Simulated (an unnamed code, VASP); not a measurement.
## Nb (bcc) in two plane-wave programs

Wanted: the spread between two codes on one cell, functional and k mesh. The cell is taken from a series of runs on this material, whose earlier steps may have relaxed, scaled, displaced or heated it; both programs get it as it stands.

Calculated with the unnamed code; plane waves, with VASP 6.6.1 beside it; HSE06.

## 1. The structure

It takes space group Im-3m (No. 229, cubic). The conventional cell has a = 3.309 Å, b = 3.309 Å, c = 3.309 Å, α = 90.00°, β = 90.00°, γ = 90.00°. Nearest to Nb lie 8 Nb at 2.87 Å.

## 2. The unnamed code: single point, HSE06

The unnamed code runs on its default PAW (the set named soft_2) files.

A single point takes one fixed geometry, so differences don't come from the geometry; what else differs is listed under the comparison.

input.yaml reads:

```yaml
crystal:
  lattice:
    - [-1.6545825472, 1.6545825472, 1.6545825472]
    - [1.6545825472, -1.6545825472, 1.6545825472]
    - [1.6545825472, 1.6545825472, -1.6545825472]
  atoms:
    - { symbol: Nb, position: [0.0, 0.0, 0.0] }
basis:
  ecutwfc: 420
  xc_grid: 2
hamiltonian:
  xc: hse06
kpoints:
  mp_grid: { grid: [9, 9, 9] }
scf:
  occupations: { method: fermi_dirac, width: 0.05 }
  max_iter: 150
output:
  forces: true
  stress: true
checkpoint:
  write: "../hse06.run"
  compress: false
  write_wavefunctions: false
  write_every: 100000
```

On the command line:

```bash
dft run input.yaml --threads 4 --pin off --max-ram 9420MiB --backend cpu --events-out ev --progress --plain --runs-dir out
```

Numbers of over 12 decimals in the logs are rounded to 6 here.

The log of the run:

```text
Warning: output.stress: scf.convergence.dr2_threshold = 1e-7 eV (the SCF's general default) is looser than the 1e-10 eV advised for a printed stress (1e-10 eV for each atom of the cell: 1). What an SCF threshold leaves in a stress goes as its square root, and in the free energy as the threshold itself, and one threshold admits the most on a small cell: [figures from the program's tests cut] Set scf.convergence.dr2_threshold to 1e-10 eV or tighter. The threshold is an SCF's pass mark: one that does not reach it within its budget of iterations ends unconverged, or closes short of it on a stop that the run arms, and scf.convergence.dr2_threshold's page says what that costs each kind of run
Warning: output.stress: scf.exx.energy_threshold = 1e-6 eV is looser than the 1e-8 eV advised for a stress under a hybrid functional (1e-8 eV for each atom of the cell: 1). Every SCF of the exchange loop can meet its threshold on dr2 while the loop round them stops early: no threshold on dr2 bounds what that leaves in the stress. Set scf.exx.energy_threshold to 1e-8 eV or tighter. The threshold is the loop's pass mark: a loop that does not reach it within its budget of cycles ends unconverged, and scf.exx.energy_threshold's page has the law
Engine: dft, aarch64-unknown-linux-gnu
Pseudopotentials: kind: paw
Pseudopotential: Nb, paw, valence charge 13, recommended cutoff 420 eV (normal), Nb.paw
Functional definition: HSE06
  parameter a = 0.25
  parameter omega = 0.11/bohr
  exchange = pbe_x - a*pbe_x_sr(omega) + a*exact_x_sr(omega)
  correlation = pbe_c
Crystal: 1 atoms, lattice volume = 18.119 Å³
Basis set: ecut = 420 eV, 369 PW (Γ), exchange–correlation on 40×40×40 points (8 copies of the dense FFT grid, shifted against one another)
Bands: 11, of which v1, the nominal top of the filled ones, is band 7 counted from 1 (6 counted from 0)
Symmetry: 48 space group operations
Space group: Im-3m (ITA 229), of the structure as read, at distance tolerance 2.6e-5 Å
k-points: 35 of 729
Non-local potential: Nb, projectors of the file, l = 0: 3, l = 1: 2, l = 2: 2, l = 3: 1
PAW form: soft (Blöchl's): semilocal exchange-correlation on the pseudo side does not see the compensation charge
PAW frozen core: Nb, regenerated for the run's functional, and the local potential with it (the file was generated under x = pbe(κ = 0.804, μ = 0.219515), c = pbe(β = 0.066725))
PAW one-centre angular grid: Nb, 590 points (default); XC on 64 Gauss nodes
Initial density: superposition of atomic densities (neutral atoms: chi_scale 0, normalization atom), corrected by the library's trained network
Initial wavefunctions: pseudopotential atomic-orbital guess
Functional: x = pbe(κ = 0.804, μ = 0.219515), c = pbe(β = 0.066725), warm-up for x = pbe(κ = 0.804, μ = 0.219515) + 0.25 (exact − pbe) at short range (hse, ω = 0.207870 Å⁻¹), c = pbe(β = 0.066725); HSE06 as pw.x's `hse` composes it (authors' and Libxc's form: `xc: wpbeh`)
SCF iter   1: F=—  HF=-4552.300554 eV  |F-HF|=—  |Δ(HF+E_count)|=         —  Δρ=4.39e-3  dr2=2.80e-3  ethr=1.77e-3  ⟨swp⟩=6.7  Hψ=1541  notcnv=0
preconditioner: auto → none  [metal: Δε(μ)=0.082 eV  Ē_g=7.608 eV  σ=0.050 eV  W_gap=0.35  n_scr=0 (ndim 8)  ℏωp=19.5 eV  f_vac=0.000  D(μ)=1.52/eV (n_scr^D=18)]
iter 2 solved again at ethr=1.40e-6 eV; its pass at ethr=2.16e-5 eV (dr2=1.83e-4 eV) is discarded
SCF iter   2: F=—  HF=-4552.299971 eV  |F-HF|=—  |Δ(HF+E_count)|=   5.83e-4  Δρ=1.50e-3  dr2=1.83e-4  ethr=1.40e-6  ⟨swp⟩=2.0  Hψ=1517  notcnv=0
SCF iter   3: F=—  HF=-4552.299992 eV  |F-HF|=—  |Δ(HF+E_count)|=   2.06e-5  Δρ=5.53e-4  dr2=2.47e-5  ethr=1.40e-6  ⟨swp⟩=2.0  Hψ=620  notcnv=0
SCF iter   4: F=—  HF=-4552.299996 eV  |F-HF|=—  |Δ(HF+E_count)|=   4.46e-6  Δρ=2.22e-5  dr2=2.20e-8  ethr=1.90e-7  ⟨swp⟩=2.0  Hψ=1240  notcnv=0
SCF iter   5: F=-4552.299996 eV  HF=-4552.299996 eV  |F-HF|=1.36e-10  |Δ(HF+E_count)|=   3.57e-9  Δρ=2.09e-6  dr2=3.10e-10  ethr=1.69e-10  ⟨swp⟩=3.0  Hψ=694  notcnv=0
SCF 1 converged in 5 iterations: F = -4552.299996 eV  dr2 = 3.10e-10
  greatest PAW one-centre occupation: 0.998 electrons in one spin orbital (limit 2), on the Nb atom at site 0 (counted from 0), in its partial waves of l = 0
Initial density: handed on by an earlier stage of this run
Initial wavefunctions: those handed on with the density
Functional: x = pbe(κ = 0.804, μ = 0.219515) + 0.25 (exact − pbe) at short range (hse, ω = 0.207870 Å⁻¹), c = pbe(β = 0.066725); HSE06 as pw.x's `hse` composes it (authors' and Libxc's form: `xc: wpbeh`)
Exchange kernel: α = 0.2500, screened, ω = 0.2079 Å⁻¹, Wigner–Seitz truncation, v(0) = 1046.8635 eV·Å³, q-mesh 9×9×9, nearest image of the exchange supercell L = 25.79 Å, pair-density grid 12×12×12, without the augmentation charges, whose exchange is taken in its separable form by FFT convolution over the k-point mesh (sized by the pseudopotential files, 16×16×16 at the most), smooth part of the exact exchange by density-matrix convolution
Frozen-core exchange: fock
iter 1 solved again at ethr=1.63e-4 eV; its pass at ethr=1.00e-1 eV (dr2=2.12e-2 eV) is discarded
SCF iter   1: F=—  HF=-4554.252127 eV  |F-HF|=—  |Δ(HF+E_count)|=         —  Δρ=1.01e-2  dr2=2.47e-2  ethr=1.63e-4  ⟨swp⟩=3.6  Hψ=1582  notcnv=0
preconditioner: auto → none  [metal: Δε(μ)=0.029 eV  Ē_g=8.646 eV  σ=0.050 eV  W_gap=0.14  n_scr=0 (ndim 8)  ℏωp=19.5 eV  f_vac=0.000  D(μ)=1.15/eV (n_scr^D=12)]
SCF iter   2: F=—  HF=-4554.241733 eV  |F-HF|=—  |Δ(HF+E_count)|=   1.04e-2  Δρ=1.97e-3  dr2=1.18e-3  ethr=1.63e-4  ⟨swp⟩=3.0  Hψ=873  notcnv=0
SCF iter   3: F=—  HF=-4554.246356 eV  |F-HF|=—  |Δ(HF+E_count)|=   4.62e-3  Δρ=1.79e-3  dr2=4.46e-4  ethr=3.83e-6  ⟨swp⟩=3.1  Hψ=826  notcnv=0
SCF iter   4: F=—  HF=-4554.246202 eV  |F-HF|=—  |Δ(HF+E_count)|=   1.54e-4  Δρ=6.36e-4  dr2=3.61e-5  ethr=3.20e-6  ⟨swp⟩=2.9  Hψ=690  notcnv=0
SCF iter   5: F=-4554.246271 eV  HF=-4554.246272 eV  |F-HF|=1.02e-6  |Δ(HF+E_count)|=   6.96e-5  Δρ=1.54e-4  dr2=3.00e-6  ethr=2.04e-7  ⟨swp⟩=3.0  Hψ=715  notcnv=0
SCF 2 stopped early in 5 iterations: F = -4554.246271 eV  dr2 = 3.00e-6
  greatest PAW one-centre occupation: 0.999 electrons in one spin orbital (limit 2), on the Nb atom at site 0 (counted from 0), in its partial waves of l = 0
hybrid outer 1: dexx = +5.281e-3 eV, tail = 1.04e-5 eV
Exchange kernel: α = 0.2500, screened, ω = 0.2079 Å⁻¹, Wigner–Seitz truncation, v(0) = 1046.8635 eV·Å³, q-mesh 9×9×9, nearest image of the exchange supercell L = 25.79 Å, pair-density grid 12×12×12, without the augmentation charges, whose exchange is taken in its separable form by FFT convolution over the k-point mesh (sized by the pseudopotential files, 16×16×16 at the most), smooth part of the exact exchange by density-matrix convolution
Frozen-core exchange: fock
SCF iter   1: F=—  HF=-4554.246234 eV  |F-HF|=—  |Δ(HF+E_count)|=         —  Δρ=4.90e-5  dr2=2.75e-7  ethr=3.99e-7  ⟨swp⟩=4.7  Hψ=988  notcnv=0
preconditioner: auto → none  [metal: Δε(μ)=0.041 eV  Ē_g=8.592 eV  σ=0.050 eV  W_gap=0.20  n_scr=0 (ndim 8)  ℏωp=19.5 eV  f_vac=0.000  D(μ)=1.15/eV (n_scr^D=12)]
SCF iter   2: F=—  HF=-4554.246234 eV  |F-HF|=—  |Δ(HF+E_count)|=   5.92e-8  Δρ=1.98e-5  dr2=2.29e-8  ethr=2.04e-9  ⟨swp⟩=3.0  Hψ=814  notcnv=0
SCF iter   3: F=-4554.246234 eV  HF=-4554.246234 eV  |F-HF|=1.51e-9  |Δ(HF+E_count)|=   7.35e-8  Δρ=6.40e-6  dr2=3.46e-9  ethr=9.84e-11  ⟨swp⟩=3.4  Hψ=1001  notcnv=0  defer=3
SCF 3 converged in 3 iterations: F = -4554.246234 eV  dr2 = 3.46e-9
  Residual-converged pass: ⟨swp⟩=2.1  Hψ=615  notcnv=0  max |occ|·‖R‖ = 2.3e-6 eV (tolerance 2.4e-6 eV)  dr2=3.47e-9  dr2_onsite=3.39e-10  max |Δocc| = 6.6e-12
hybrid outer 2: dexx = +9.884e-8 eV, tail = 9.08e-9 eV, Δε = 1.66e-3 eV (about 6.53e-5 eV left of the loop's levels)
hybrid SCF converged: 2 outer / 8 inner (+5 warm-up), last move |dexx| = 9.88e-8 eV, tail = 9.08e-9 eV
Stability not checked: this state was not tested for a lower state beside it, because the functional holds exact exchange (a hybrid, or Hartree-Fock), whose exchange loop this test does not read (fock_operator; see scf.lower_state_search)
Free energy (F): -4554.246234 eV
Frozen-core exchange: fock
Harris-Foulkes:  -4554.246234 eV  (|F-HF|=1.51e-9)
Internal energy: -4554.237096 eV  (E = F + TS)
E sigma→0 (E₀):  -4554.241665 eV
Entropy (-TS):   -0.009138 eV (-9.138 meV/atom)
Fermi energy:    17.531453 eV
--- Per-component energies (eV) ---
  E_band       = -94.260894
  E_kinetic    = 393.972187
  E_local      = -691.604499  (includes V_loc(G=0)·N_el)
  E_nonlocal   = 118.184631
  E_hartree    = 214.053322
  E_xc         = -140.800629
  E_vxc        = -169.376572  (∫ρ·V_xc dr)
  E_exx        = -36.005372  (= α·E_x^exact, valence–valence)
  E_paw        = -3073.483987  (= ΣΔE_a)
  E_vpaw       = -101.532781  (= ΣTr[D̂ρ^β])
  E_aug_tail   = 0.000006  (compensation charges beyond the density's cutoff)
  E_ewald      = -1338.135183
  E_core_change = -0.417572  (= ΣΔE_core)
  E_smearing   = -0.009138  (= −TS)
  E_closure    = -0.000000  (closes the sum)
  Σ components = -4554.246234   (vs F -4554.246234, Δ=0.00e0)
--- Forces (eV/Å), atoms counted from 1 ---
  atom   1  Nb    -0.00000000     0.00000000     0.00000000
  max |Σ_I F_I| component: 9.04e-32 eV/Å
--- Stress (GPa, compression-positive) ---
       -3.537618       0.000000       0.000000
        0.000000      -3.537618       0.000000
        0.000000       0.000000      -3.537618
  P = ⅓ Tr σ = -3.5376 GPa (-35.376 kbar)
--- Band table (eV; the first three rows and the last of 35) ---
  k-point 0: bands = ["-40.6594", "-14.4790", "-14.4790", "-14.4790", "10.6602", "18.1680", "18.1680", "18.1680", "21.6197"]
  k-point 1: bands = ["-40.6280", "-14.6706", "-14.5349", "-14.4796", "11.2172", "17.7757", "18.0136", "18.7055", "21.1509"]
  k-point 2: bands = ["-40.5479", "-15.1380", "-14.6739", "-14.4812", "12.5413", "16.9194", "17.4945", "20.2249", "20.9142"]
  k-point 34: bands = ["-40.2092", "-15.4917", "-15.4544", "-15.4544", "13.4444", "13.5204", "22.9926", "22.9926", "23.7007"]
  guard bands above this table: 2 of the run's 11 bands. The solve was not asked for them (output.publish_guard_bands: true or output.eigenvalues: true publishes all)
```

Run time: 59 s. Hardware: 4 threads of Arm Neoverse V2, overloaded host.

The run ends at a pressure of -3.54 GPa.

## 3. VASP: single point, HSE06

The same cell, functional, mesh and smearing now go to VASP, with its own data sets.

Lines of VASP's logs that name or quote its potential files are left out.

The run reads the wave functions of an earlier VASP run, which isn't shown here.

INCAR reads:

```
SYSTEM = Nb
PREC = Accurate
ENCUT = 400
EDIFF = 1E-06
NELM = 100
ISMEAR = -1
SIGMA = 0.05
LREAL = .FALSE.
ALGO = Normal
LHFCALC = .TRUE.
AEXX = 0.25
GGA = PE
HFSCREEN = 0.208
LASPH = .TRUE.
NBANDS = 12
PRECFOCK = Fast
LORBIT = 11
LWAVE = .FALSE.
LCHARG = .FALSE.
KPAR = 8
ISIF = 2
```

POSCAR reads:

```
Nb
1.0
   -1.6545825472      1.6545825472      1.6545825472
    1.6545825472     -1.6545825472      1.6545825472
    1.6545825472      1.6545825472     -1.6545825472
Nb
1
Direct
    0.0000000000      0.0000000000      0.0000000000
```

KPOINTS reads:

```
Automatic mesh
0
Gamma
9 9 9
0 0 0
```

The projector-augmented-wave data sets are Nb_sv (PBE family, release 64).

On the command line:

```bash
mpirun -np 8 vasp_std
```

The log of the run:

```text
[banner, memory and clock lines left out]
running    8 mpi-ranks, on    1 nodes
 distrk:  each k-point on    1 cores,    8 groups
 distr:  one band on    1 cores,    1 groups

 POSCAR found type information on POSCAR Nb
 POSCAR found :  1 types and       1 ions
|                                                                             |
|           W    W    AA    RRRRR   N    N  II  N    N   GGGG   !!!           |
|           W    W   A  A   R    R  NN   N  II  NN   N  G    G  !!!           |
|           W    W  A    A  R    R  N N  N  II  N N  N  G       !!!           |
|           W WW W  AAAAAA  RRRRR   N  N N  II  N  N N  G  GGG   !            |
|           WW  WW  A    A  R   R   N   NN  II  N   NN  G    G                |
|           W    W  A    A  R    R  N    N  II  N    N   GGGG   !!!           |
|                                                                             |
|     For optimal performance we recommend to set                             |
|       NCORE = 2 up to number-of-cores-per-socket                            |
|     NCORE specifies how many cores store one orbital (NPAR=cpu/NCORE).      |
|     This setting can greatly improve the performance of VASP for DFT.       |
|     The default, NCORE=1 might be grossly inefficient on modern             |
|     multi-core architectures or massively parallel machines. Do your        |
|     Unfortunately you need to use the default for GW and RPA                |
|     calculations (for HF NCORE is supported but not extensively tested      |
|     yet).                                                                   |
|                                                                             |

 LDA part: xc-table for (Slater+PW92), standard interpolation
 found WAVECAR, reading the header
 POSCAR, INCAR and KPOINTS ok, starting setup
 FFT: planning ... GRIDC
 FFT: planning ... GRID_SOFT
 FFT: planning ... GRID
 reading WAVECAR
 the WAVECAR file was read successfully
 initial charge from wavefunction
 entering main loop
       N       E                     dE             d eps       ncg     rms          rms(c)
DAV:   1    -0.118449398144E+02   -0.11845E+02   -0.20748E-01  1224   0.512E+00    0.149E+00
DAV:   2    -0.118412011872E+02    0.37386E-02   -0.70917E-03  1036   0.113E+00    0.774E-01
DAV:   3    -0.118387597363E+02    0.24415E-02   -0.42620E-03  1300   0.778E-01    0.320E-01
DAV:   4    -0.118385272372E+02    0.23250E-03   -0.84928E-04  1356   0.308E-01    0.139E-01
DAV:   5    -0.118385054185E+02    0.21819E-04   -0.83708E-05  1288   0.829E-02    0.703E-02
DAV:   6    -0.118384993596E+02    0.60588E-05   -0.85246E-06  1160   0.253E-02    0.400E-02
DAV:   7    -0.118384978539E+02    0.15058E-05   -0.14489E-06   784   0.134E-02    0.237E-02
DAV:   8    -0.118384979414E+02   -0.87524E-07   -0.53875E-07   492   0.965E-03
   1 F= -.11838498E+02 E0= -.11833963E+02  d E =-.907005E-02
```

From OUTCAR (step 3):

```text
ion  position               nearest neighbor table
   1  0.000  0.000  0.000-

  LATTYP: Found a body centered cubic cell.
 ALAT       =     3.3091650944

 Subroutine GETGRP returns: Found 48 space group operations
 (whereof 48 operations were pure point group operations)

The static configuration has the point symmetry O_h .

 Found     35 irreducible k-points:

   k-points           NKPTS =     35   k-points in BZ     NKDIM =    729   number of bands    NBANDS=     12

   dimension x,y,z NGX =    20 NGY =   20 NGZ =   20
   dimension x,y,z NGXF=    40 NGYF=   40 NGZF=   40

   ENCUT  =  400.0 eV  29.40 Ry    5.42 a.u.   4.67  4.67  4.67*2*pi/ulx,y,z

   NELECT =      13.0000    total number of electrons

 k-points in reciprocal lattice and weights: Automatic mesh
   0.00000000  0.00000000  0.00000000       0.001
   0.11111111  0.00000000  0.00000000       0.016
   0.22222222  0.00000000  0.00000000       0.016
   0.33333333  0.00000000  0.00000000       0.016
   0.44444444  0.00000000  0.00000000       0.016
   0.11111111  0.11111111  0.00000000       0.033
   0.22222222  0.11111111  0.00000000       0.066
   0.33333333  0.11111111  0.00000000       0.066
   0.44444444  0.11111111  0.00000000       0.033
[...]
-0.44444444 -0.44444444  0.33333333       0.011
  -0.44444444  0.44444444  0.44444444       0.008

  exchange ACFDT corr.  =         0.00000000  see jH, gK, PRB 81, 115126

 average (electrostatic) potential at core
       1 -71.7456

 E-fermi :  10.9743

 k-point     1 :       0.0000    0.0000    0.0000
  band No.  band energies     occupation
      1     -47.2562      2.00000
      2     -21.0657      2.00000
      3     -21.0657      2.00000
      4     -21.0657      2.00000
      5       4.0765      2.00000
      6      11.6128      0.00001
      7      11.6128      0.00001
      8      11.6128      0.00001
      9      15.0631      0.00000
     10      15.0631      0.00000
    ...

 k-point     2 :       0.1111    0.0000    0.0000
  band No.  band energies     occupation
      1     -47.2251      2.00000
      2     -21.2570      2.00000
      3     -21.1214      2.00000
      4     -21.0664      2.00000
      5       4.6338      2.00000
      6      11.2209      0.01434
      7      11.4581      0.00013
      8      12.1493      0.00000
      9      14.5953      0.00000
     10      15.0487      0.00000
    ...

 k-point     3 :       0.2222    0.0000    0.0000
  band No.  band energies     occupation
    ...
      3     -21.2600      2.00000
      4     -21.0682      2.00000
      5       5.9615      2.00000
      6      10.3651      1.99999
      7      10.9375      1.35281
      8      13.6666      0.00000
      9      14.3572      0.00000
     10      15.1143      0.00000
     11      26.5529      0.00000
     12      28.2930      0.00000

  Total       -0.5074654     -0.5074654     -0.5074654     -0.0000000      0.0000000     -0.0000000
  in kB      -44.8736848    -44.8736848    -44.8736848     -0.0000000      0.0000000     -0.0000000
  external PRESSURE =     -44.8736848 kB  Pullay stress =       0.0000000 kB

  energy-cutoff  :      400.00
  volume of cell :       18.12
      direct lattice vectors                 reciprocal lattice vectors
    -1.654582547  1.654582547  1.654582547     0.000000000  0.302191027  0.302191027
     1.654582547 -1.654582547  1.654582547     0.302191027  0.000000000  0.302191027
     1.654582547  1.654582547 -1.654582547     0.302191027  0.302191027  0.000000000

 POSITION                                       TOTAL-FORCE (eV/Angst)
 -----------------------------------------------------------------------------------
      0.00000      0.00000      0.00000         0.000000     -0.000000      0.000000
 -----------------------------------------------------------------------------------
    total drift:                                0.000000     -0.000000      0.000000

  FREE ENERGIE OF THE ION-ELECTRON SYSTEM (eV)
  ---------------------------------------------------
  free  energy   TOTEN  =       -11.8384979414 eV

  energy  without entropy=      -11.8294278958  energy(sigma->0) =      -11.83396292

 total charge
# of ion       s       p       d       tot
------------------------------------------
    1        2.213   6.007   2.474  10.693

[... 3 further parts left out ...]
```

The k-mesh is coarse for a metal.

The run ends at a pressure of -4.49 GPa.

## 4. Side by side

Known differences besides the potentials themselves: exact exchange at q = 0 is treated differently, which shows on coarse meshes; VASP keeps PBE cores, the unnamed code makes them for the functional; the cutoff is 420 eV in the unnamed code and 400 eV in VASP; VASP takes a coarser grid for exact exchange (PRECFOCK = Fast). Total energies have different zeros and are not compared.

Compared:

```tsv
quantity	unnamed code	VASP	difference
pressure (GPa)	-3.54	-4.49	+0.95
```

## 5. What came out

```
difference in pressure (single point, HSE06) : 0.95 GPa
```

In words: The difference in pressure is 0.95 GPa (single point, HSE06), within the 1 GPa picked in this series as the mark of a large difference. How closely two codes agree says nothing of how well the functional describes the real material.

[Lines on the potential files, build, host, timing and source positions are cut from VASP's logs without a mark.]

[Logs are printed without paths, hosts, clocks, repeated set-up lines and the standing remarks that a program may print on its own settings, such as how far it seeks lower states.]

[Hosts, paths, dates, database ids (printed as entryN), source tags and the programs' standing remarks are cut or masked in the printed files.]

[VASP runs that did not converge can be left out without a line of their own.]
